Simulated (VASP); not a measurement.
# Band-edge properties of Rb2O, part 4 of 10

Aim: the gap of Rb2O, the masses at its band edges and their response to strain. The start is a computed cell from the Materials Project.

VASP 6.6.1, plane waves and PAW; the level of theory is named at each step.

So far, least gap on mesh and path (eV): step 3 (bands on a dense mesh, LDA) 0.357; step 5 (bands with spin-orbit coupling, LDA, spin-orbit coupling) 0.355.

## (7) Dielectric tensor, Born charges and zone-centre modes

This step: LDA; plane waves and PAW (Rb_sv, O) (VASP 6.6.1).

Perturbation theory gives the screening, the Born charges and the zone-centre modes; it wants a tight threshold.

The input, INCAR:

```
SYSTEM = Rb2O
PREC = Accurate
ENCUT = 520
EDIFF = 1E-08
NELM = 100
ISMEAR = 0
SIGMA = 0.02
LREAL = .FALSE.
ALGO = Normal
GGA = CA
NBANDS = 18
LORBIT = 11
LWAVE = .FALSE.
LCHARG = .FALSE.
KPAR = 4
IBRION = 8
LEPSILON = .TRUE.
```

The input, POSCAR:

```
Rb2O
1.0
    2.1624879810      1.2485130180      5.9389880000
   -2.1624879810      1.2485130180      5.9389880000
    0.0000000000     -2.4970260360      5.9389880000
Rb O
2 1
Direct
    0.2671446482      0.2671446482      0.2671446482
    0.7328553518      0.7328553518      0.7328553518
    0.0000000000      0.0000000000      0.0000000000
```

The input, KPOINTS:

```
Automatic mesh
0
Gamma
12 12 12
0 0 0
```

Potentials, in the order of the species: Rb_sv and O (LDA family, release 64).

The run is started by

```
$ mpirun -np 4 vasp_std
```

The program printed:

```text
[... set-up lines as in an earlier step ...]
 entering main loop
       N       E                     dE             d eps       ncg     rms          rms(c)
DAV:   1     0.133532571890E+03    0.13353E+03   -0.10834E+04  6804   0.115E+03
DAV:   2    -0.735037332951E+01   -0.14088E+03   -0.13685E+03  9452   0.233E+02
DAV:   3    -0.164113669568E+02   -0.90610E+01   -0.90428E+01  9536   0.593E+01
DAV:   4    -0.165721677395E+02   -0.16080E+00   -0.16071E+00  9928   0.668E+00
[...]
DAV:  17    -0.108274835772E+02    0.84926E-07   -0.70424E-07  8468   0.377E-03    0.196E-03
DAV:  18    -0.108274835624E+02    0.14781E-07   -0.10392E-07  7610   0.218E-03    0.443E-04
DAV:  19    -0.108274835609E+02    0.15154E-08   -0.14133E-08  5444   0.728E-04
   1 F= -.10827484E+02 E0= -.10827484E+02  d E =-.785750E-17
 Linear response reoptimize wavefunctions to high precision
DAV:   1    -0.108274835608E+02    0.10573E-09   -0.95186E-09  7684   0.466E-04
DAV:   2    -0.108274835608E+02   -0.71168E-10   -0.52955E-10  4088   0.142E-04
 Linear response G [H, r] |phi>, progress :
  Direction:   1
       N       E                     dE             d eps       ncg     rms
RMM:   1    -0.733584330724E+02   -0.73358E+02    0.71181E+02 13013   0.116E+02
RMM:   2    -0.820622380387E+02   -0.87038E+01   -0.18996E+01 13259   0.226E+01
RMM:   3    -0.825542160545E+02   -0.49198E+00   -0.22486E+00 15290   0.542E+00
RMM:   4    -0.826196817234E+02   -0.65466E-01   -0.42981E-01 16098   0.184E+00
[...]
RMM:  20    -0.826316235431E+02    0.59118E-07   -0.35948E-05 10430   0.157E-03
RMM:  21    -0.826316235648E+02   -0.21706E-07   -0.46248E-06 10291   0.152E-03
RMM:  22    -0.826316235880E+02   -0.23135E-07    0.24994E-05 10220   0.149E-03
 Linear response G [H, r] |phi>, progress :
  Direction:   2
       N       E                     dE             d eps       ncg     rms
RMM:   1    -0.738541283584E+02   -0.73854E+02    0.70190E+02 13383   0.117E+02
RMM:   2    -0.822452384381E+02   -0.83911E+01   -0.18277E+01 13307   0.223E+01
RMM:   3    -0.827547384876E+02   -0.50950E+00   -0.22854E+00 15461   0.552E+00
RMM:   4    -0.828259103999E+02   -0.71172E-01   -0.40920E-01 16484   0.180E+00
[...]
RMM:  20    -0.828373624066E+02   -0.91701E-07   -0.27208E-05 10626   0.139E-03
RMM:  21    -0.828373625198E+02   -0.11320E-06   -0.38213E-05 10524   0.137E-03
RMM:  22    -0.828373624846E+02    0.35174E-07   -0.21464E-05 10382   0.135E-03
 Linear response G [H, r] |phi>, progress :
  Direction:   3
       N       E                     dE             d eps       ncg     rms
RMM:   1    -0.753399155930E+02   -0.75340E+02    0.66670E+02 12878   0.114E+02
RMM:   2    -0.820990429132E+02   -0.67591E+01   -0.12969E+01 13541   0.201E+01
RMM:   3    -0.824860203382E+02   -0.38698E+00   -0.17396E+00 15571   0.531E+00
[...]
RMM:  12    -0.227912106291E+00   -0.37805E-07   -0.34994E-08 84342   0.997E-05    0.587E-06
RMM:  13    -0.227912094936E+00    0.11355E-07   -0.30604E-08 83761   0.721E-05    0.376E-06
RMM:  14    -0.227912090031E+00    0.49049E-08    0.63250E-09 81100   0.604E-05    0.232E-06
 first order change of Fermi-energy   0.21297E-03
 force on displaced ion       1 direction 1 :  -1.569  -0.000  -0.000
 Born effective charge ion    1 direction 1 :   1.142  -0.000  -0.000
 Linear response progress:
  Degree of freedom:   2/  4
       N       E                     dE             d eps       ncg     rms          rms(c)
RMM:   1    -0.242463067506E+00   -0.24246E+00    0.20749E-01 12579   0.286E+00
RMM:   2    -0.248683595820E+00   -0.62205E-02   -0.21877E-02 13575   0.693E-01    0.109E-01
RMM:   3    -0.250460366665E+00   -0.17768E-02   -0.35357E-03 15435   0.272E-01    0.859E-02
RMM:   4    -0.250520078615E+00   -0.59712E-04   -0.18296E-04 15140   0.683E-02    0.447E-02
[...]
RMM:  12    -0.250659125928E+00    0.98858E-07   -0.29342E-07 16470   0.104E-04    0.149E-05
RMM:  13    -0.250659120965E+00    0.49623E-08   -0.14757E-07 17221   0.701E-05    0.217E-06
RMM:  14    -0.250659124853E+00   -0.38872E-08   -0.79149E-08 17428   0.513E-05    0.997E-07
 first order change of Fermi-energy   0.10354E+01
 force on displaced ion       1 direction 3 :   0.000  -0.000  -2.295
 Born effective charge ion    1 direction 3 :   0.000  -0.000   0.658
 Linear response progress:
  Degree of freedom:   3/  4
       N       E                     dE             d eps       ncg     rms          rms(c)
RMM:   1    -0.365161650409E+00   -0.36516E+00    0.25122E-01 33423   0.278E+00
RMM:   2    -0.359921643633E+00    0.52400E-02   -0.11508E-02 27926   0.388E-01    0.120E-01
RMM:   3    -0.360886456115E+00   -0.96481E-03   -0.18294E-03 32197   0.130E-01    0.774E-02
RMM:   4    -0.362164512668E+00   -0.12781E-02   -0.68754E-04 31138   0.122E-01    0.120E-02
[...]
RMM:  13    -0.361999323927E+00   -0.13228E-07   -0.14610E-08 45207   0.415E-05    0.354E-06
RMM:  14    -0.361999310565E+00    0.13362E-07   -0.19819E-08 42719   0.314E-05    0.649E-07
RMM:  15    -0.361999315776E+00   -0.52106E-08   -0.19238E-08 41588   0.278E-05    0.265E-07
 first order change of Fermi-energy  -0.23419E-03
 force on displaced ion       3 direction 1 :  -2.145   0.000  -0.000
 Born effective charge ion    3 direction 1 :  -2.283   0.000   0.000
 Linear response progress:
  Degree of freedom:   4/  4
       N       E                     dE             d eps       ncg     rms          rms(c)
RMM:   1    -0.369293389603E+00   -0.36929E+00    0.24699E-01 12720   0.278E+00
RMM:   2    -0.364410173544E+00    0.48832E-02   -0.10439E-02 10847   0.357E-01    0.161E-01
RMM:   3    -0.365066951435E+00   -0.65678E-03   -0.15462E-03 12932   0.127E-01    0.922E-02
RMM:   4    -0.366075785503E+00   -0.10088E-02   -0.10427E-03 13381   0.129E-01    0.187E-02
[...]
RMM:  13    -0.365739041831E+00    0.65848E-08    0.37258E-07 18124   0.588E-05    0.220E-06
RMM:  14    -0.365739048779E+00   -0.69476E-08    0.10902E-07 17162   0.439E-05    0.182E-06
RMM:  15    -0.365739053406E+00   -0.46275E-08    0.53055E-08 17519   0.395E-05    0.342E-07
 first order change of Fermi-energy  -0.82487E-04
 force on displaced ion       3 direction 3 :   0.000  -0.000  -2.841
 Born effective charge ion    3 direction 3 :   0.000   0.000  -1.317
 Born effective charges drift removed
 Linear response finished
```

It took 40 min on 4 MPI ranks of Intel Xeon 6975P-C (Granite Rapids), shared host; peak memory 12 GiB.

The run was cut off at its time limit.

More ranks or a longer limit would be the way on.

## (8) Bands on the mesh of the strain series

The unstrained gap is taken on the mesh of the strained cells, so that mesh errors cancel.

The input, INCAR:

```
SYSTEM = Rb2O
PREC = Accurate
ENCUT = 520
EDIFF = 1E-06
NELM = 100
ISMEAR = 0
SIGMA = 0.02
LREAL = .FALSE.
ALGO = Normal
GGA = CA
NBANDS = 25
LORBIT = 11
LWAVE = .FALSE.
LCHARG = .FALSE.
KPAR = 4
ISIF = 2
```

POSCAR is that of step 7.

The input, KPOINTS:

```
Automatic mesh
0
Gamma
8 8 8
0 0 0
```

The input, KPOINTS_OPT:

```
Line mode
16
Line-mode
Reciprocal
  0.00000000   0.00000000   0.00000000 GAMMA
  0.50000000   0.00000000   0.00000000 L

  0.50000000   0.00000000   0.00000000 L
  0.50000000   0.19612919  -0.19612919 B1

  0.80387081   0.50000000   0.19612919 B
  0.50000000   0.50000000   0.50000000 Z

  0.50000000   0.50000000   0.50000000 Z
  0.00000000   0.00000000   0.00000000 GAMMA

  0.00000000   0.00000000   0.00000000 GAMMA
  0.34806460   0.00000000  -0.34806460 X

  0.65193540   0.34806460   0.00000000 Q
  0.50000000   0.50000000   0.00000000 F

  0.50000000   0.50000000   0.00000000 F
  0.65193540   0.65193540   0.19612919 P1

  0.65193540   0.65193540   0.19612919 P1
  0.50000000   0.50000000   0.50000000 Z

  0.50000000   0.00000000   0.00000000 L
  0.80387081   0.34806460   0.34806460 P
```

The run is started by

```
$ mpirun -np 4 vasp_std
```

The program printed:

```text
[... set-up lines as in an earlier step ...]
 entering main loop
       N       E                     dE             d eps       ncg     rms          rms(c)
DAV:   1     0.116184050030E+03    0.11618E+03   -0.10250E+04  3250   0.826E+02
DAV:   2    -0.956547498063E+01   -0.12575E+03   -0.12006E+03  4508   0.185E+02
DAV:   3    -0.164582906134E+02   -0.68928E+01   -0.68617E+01  4632   0.398E+01
DAV:   4    -0.165732560599E+02   -0.11497E+00   -0.11488E+00  4603   0.405E+00
DAV:   5    -0.165748509790E+02   -0.15949E-02   -0.15948E-02  4531   0.446E-01    0.112E+01
DAV:   6    -0.115796006684E+02    0.49953E+01   -0.25088E+01  3483   0.191E+01    0.868E+00
DAV:   7    -0.111331212757E+02    0.44648E+00   -0.18962E+00  4111   0.536E+00    0.347E+00
DAV:   8    -0.108359364973E+02    0.29718E+00   -0.10518E+00  3757   0.392E+00    0.112E+00
DAV:   9    -0.108281307739E+02    0.78057E-02   -0.19132E-01  4057   0.130E+00    0.511E-01
DAV:  10    -0.108451645689E+02   -0.17034E-01   -0.20476E-01  4110   0.115E+00    0.830E-01
DAV:  11    -0.108311977418E+02    0.13967E-01   -0.21959E-01  3984   0.106E+00    0.358E-01
DAV:  12    -0.108274447461E+02    0.37530E-02   -0.22218E-02  3930   0.426E-01    0.692E-02
DAV:  13    -0.108274844699E+02   -0.39724E-04   -0.68411E-04  3722   0.116E-01    0.252E-02
DAV:  14    -0.108275351842E+02   -0.50714E-04   -0.13725E-04  4159   0.445E-02    0.548E-02
DAV:  15    -0.108274697578E+02    0.65426E-04   -0.30719E-04  3974   0.467E-02    0.608E-03
DAV:  16    -0.108274710182E+02   -0.12604E-05   -0.87594E-06  3642   0.123E-02    0.548E-03
DAV:  17    -0.108274704779E+02    0.54025E-06   -0.12651E-06  2151   0.295E-03
   1 F= -.10827470E+02 E0= -.10827470E+02  d E =-.608243E-20
 Start KPOINTS_OPT (optional k-point list driver)
k-point batch [1-65\144]
       N       E                     dE             ncg
DAV:   1    -0.919452205529E+04   -0.37812E+05     3250
DAV:   2    -0.164145842930E+05   -0.72201E+04     4400
DAV:   3    -0.168883766281E+05   -0.47379E+03     4643
DAV:   4    -0.168986340567E+05   -0.10257E+02     4406
DAV:   5    -0.168988008957E+05   -0.16684E+00     4496
DAV:   6    -0.168988030007E+05   -0.21050E-02     4429
DAV:   7    -0.168988030169E+05   -0.16198E-04     3846
DAV:   8    -0.168988030171E+05   -0.25603E-06     2645
[...]
k-point batch [131-144\144]
       N       E                     dE             ncg
DAV:   1     0.306982415584E+05   -0.11629E+05      700
DAV:   2     0.291588654879E+05   -0.15394E+04      933
DAV:   3     0.290491551121E+05   -0.10971E+03      997
DAV:   4     0.290464975800E+05   -0.26575E+01      968
DAV:   5     0.290464383239E+05   -0.59256E-01      965
DAV:   6     0.290464379087E+05   -0.41519E-03     1064
DAV:   7     0.290464379013E+05   -0.73359E-05      861
DAV:   8     0.290464379013E+05   -0.52623E-07      680
```

It took 93 s on 4 MPI ranks; peak memory 1.5 GiB.

From OUTCAR (step 8):

```text
   k-points           NKPTS =     65   k-points in BZ     NKDIM =     65   number of bands    NBANDS=     25

   NELECT =      24.0000    total number of electrons

 E-fermi :   0.1439

 k-point     1 :       0.0000    0.0000    0.0000
  band No.  band energies     occupation
    ...
      8     -10.0539      2.00000
      9     -10.0539      2.00000
     10      -0.8107      2.00000
     11      -0.4626      2.00000
     12      -0.4626      2.00000
     13       0.3796      0.00000
     14       4.5576      0.00000
     15       5.5953      0.00000
     16       5.5953      0.00000
     17       6.8210      0.00000
    ...

  Total       -1.1784396     -1.1784396     -0.4448209      0.0000000     -0.0000000      0.0000000
  in kB      -19.6248988    -19.6248988     -7.4077317      0.0000000     -0.0000000      0.0000000
  external PRESSURE =     -15.5525098 kB  Pullay stress =       0.0000000 kB

 POSITION                                       TOTAL-FORCE (eV/Angst)
 -----------------------------------------------------------------------------------
      0.00000      0.00000      4.75971         0.000000     -0.000000     -0.000011
      0.00000      0.00000     13.05726         0.000000      0.000000      0.000011
      0.00000      0.00000      0.00000         0.000000      0.000000     -0.000000
 -----------------------------------------------------------------------------------
    total drift:                                0.000000     -0.000000      0.000000

  FREE ENERGIE OF THE ION-ELECTRON SYSTEM (eV)
  ---------------------------------------------------
  free  energy   TOTEN  =       -10.8274704779 eV

  energy  without entropy=      -10.8274704779  energy(sigma->0) =      -10.82747048

[... 8 parts as in an earlier step ...]

[... 8 further parts left out ...]
```

Numbers from this step:

| Item | Value |
| --- | --- |
| SCF cycles | 17 |
| bands | 25 |
| free energy (TOTEN) | -10.83 eV |
| Fermi energy | 0.1439 eV |
| pressure | -1.555 GPa |
| least gap on mesh and path | 0.3565 eV |
| least direct gap on mesh and path | 0.8414 eV |

Electronic bands along the path, in eV, zero at the valence-band top; v1 is the highest filled band, c1 the lowest empty one:

| point | v3 | v2 | v1 | c1 | c2 | c3 | c4 |
| --- | --- | --- | --- | --- | --- | --- | --- |
| Γ | -0.83 | -0.48 | -0.48 | 0.36 | 4.53 | 5.57 | 5.57 |
| 0.47 of the way | -0.69 | -0.49 | -0.32 | 1.39 | 4.42 | 4.92 | 5.83 |
| L | -0.55 | -0.13 | -0.04 | 2.69 | 3.34 | 4.50 | 5.80 |
| 0.53 of the way | -0.34 | -0.18 | -0.12 | 2.77 | 3.39 | 4.83 | 4.84 |
| B1 | -0.30 | -0.23 | -0.12 | 2.97 | 3.57 | 3.79 | 5.33 |
| jump to B | -0.30 | -0.23 | -0.12 | 2.97 | 3.57 | 3.79 | 5.33 |
| 0.53 of the way | -0.70 | -0.44 | -0.26 | 2.04 | 4.18 | 4.46 | 5.01 |
| Z | -1.00 | -0.46 | -0.46 | 1.87 | 3.31 | 5.17 | 6.22 |
| 0.53 of the way | -0.93 | -0.48 | -0.48 | 0.89 | 4.28 | 5.74 | 5.82 |
| Γ | -0.83 | -0.48 | -0.48 | 0.36 | 4.53 | 5.57 | 5.57 |
| 0.53 of the way | -0.55 | -0.47 | -0.16 | 1.88 | 4.47 | 4.56 | 5.16 |
| X | -0.28 | -0.22 | -0.14 | 2.95 | 3.55 | 3.85 | 5.39 |
| jump to Q | -0.28 | -0.22 | -0.14 | 2.95 | 3.55 | 3.85 | 5.39 |
| 0.47 of the way | -0.55 | -0.18 | -0.04 | 2.78 | 3.53 | 3.79 | 5.69 |
| F | -0.72 | -0.15 | 0.00 | 2.59 | 3.42 | 3.90 | 5.86 |
| 0.47 of the way | -0.71 | -0.15 | -0.01 | 2.59 | 3.42 | 3.93 | 5.82 |
| P1 | -0.67 | -0.15 | -0.02 | 2.57 | 3.45 | 4.04 | 5.71 |
| 0.53 of the way | -0.77 | -0.40 | -0.34 | 1.97 | 4.12 | 4.42 | 5.27 |
| Z | -1.00 | -0.46 | -0.46 | 1.87 | 3.31 | 5.17 | 6.22 |
| jump to L | -0.55 | -0.13 | -0.04 | 2.69 | 3.34 | 4.50 | 5.80 |
| 0.47 of the way | -0.58 | -0.14 | -0.04 | 2.64 | 3.37 | 4.36 | 5.69 |
| P | -0.67 | -0.15 | -0.02 | 2.57 | 3.45 | 4.04 | 5.71 |

Of the projections kept (Rb, O), the largest for each band there; the rest of the weight can lie on other orbitals:

| point | v3 | v2 | v1 | c1 | c2 | c3 | c4 |
| --- | --- | --- | --- | --- | --- | --- | --- |
| Γ | O 0.92 | O 0.91 | O 0.91 | Rb 0.84 | O 0.59 | Rb 1.00 | Rb 1.00 |
| L | O 0.91 | O 0.91 | O 0.90 | Rb 0.80 | Rb 0.97 | Rb 0.99 | Rb 0.58 |
| B1 | O 0.91 | O 0.89 | O 0.92 | Rb 0.94 | Rb 0.91 | Rb 0.70 | Rb 0.93 |
| B | O 0.91 | O 0.89 | O 0.92 | Rb 0.94 | Rb 0.91 | Rb 0.70 | Rb 0.93 |
| Z | O 0.88 | O 0.92 | O 0.92 | O 0.62 | Rb 0.76 | Rb 0.72 | Rb 1.00 |
| Γ | O 0.92 | O 0.91 | O 0.91 | Rb 0.84 | O 0.59 | Rb 1.00 | Rb 1.00 |

The electronic bands as a text plot (rows in eV, shown from -1.0 to 6.4 only; labels by their first letter):

```
    6.2 |   + ++    +++++++   ++++ +        +++      +++   +++ ++
    5.9 |   ++++++           +    +            ++++++
    5.6 |+++      +     +         ++++++        ++   ++   +   +++
    5.3 |  +       +  ++ +  +   ++      +++   ++       +     +
    5.0 |   +       ++    +    +         + +++          ++  +
    4.7 |+   +    ++       + ++     ++    +             ++ +
    4.4 | ++++++++   +    + +      +  ++++++++         +  +   ++
    4.1 |      +      +  ++++     +         + +     +++  ++     +
    3.7 |       +      +++   +   +           + +++++   ++  +
    3.4 |        +++++++      +++             ++ ++++++     +++++
    3.1 |
    2.8 |        ++++++++                     ++++
    2.5 |       +        +                  ++    +++++       +++
    2.2 |      +          ++               +           ++
    1.9 |     +             +++++         +              +++++
    1.6 |    +                   +
    1.3 |   +                           ++
    1.0 |                         +
    0.7 | ++                       +  ++
    0.4 |+                          ++
    0.1 |       ****                            *******       ***
   -0.2 |   *****************           *******************   ***
   -0.5 |***********    ********************    ***  ***  *******
   -0.9 |***                ************           **   ******
         Γ       L    B|B       Z    Γ        X|Q  F P      Z|L P
```

On this path the gap is indirect, 0.36 eV, with the valence top at F and the conduction bottom at Γ. The least direct gap is 0.84 eV.

[end of part 4 of 10]

[Lines on the potential files, build, host, timing and source positions are cut from VASP's logs without a mark.]

[Logs are printed without paths, hosts, clocks, repeated set-up lines and the standing remarks that a program may print on its own settings, such as how far it seeks lower states.]

[Hosts, paths, dates, database ids (printed as entryN), source tags and the programs' standing remarks are cut or masked in the printed files.]

[In band tables of VASP the shares of atoms and orbitals are scaled to a sum of 1 inside the atoms' spheres.]
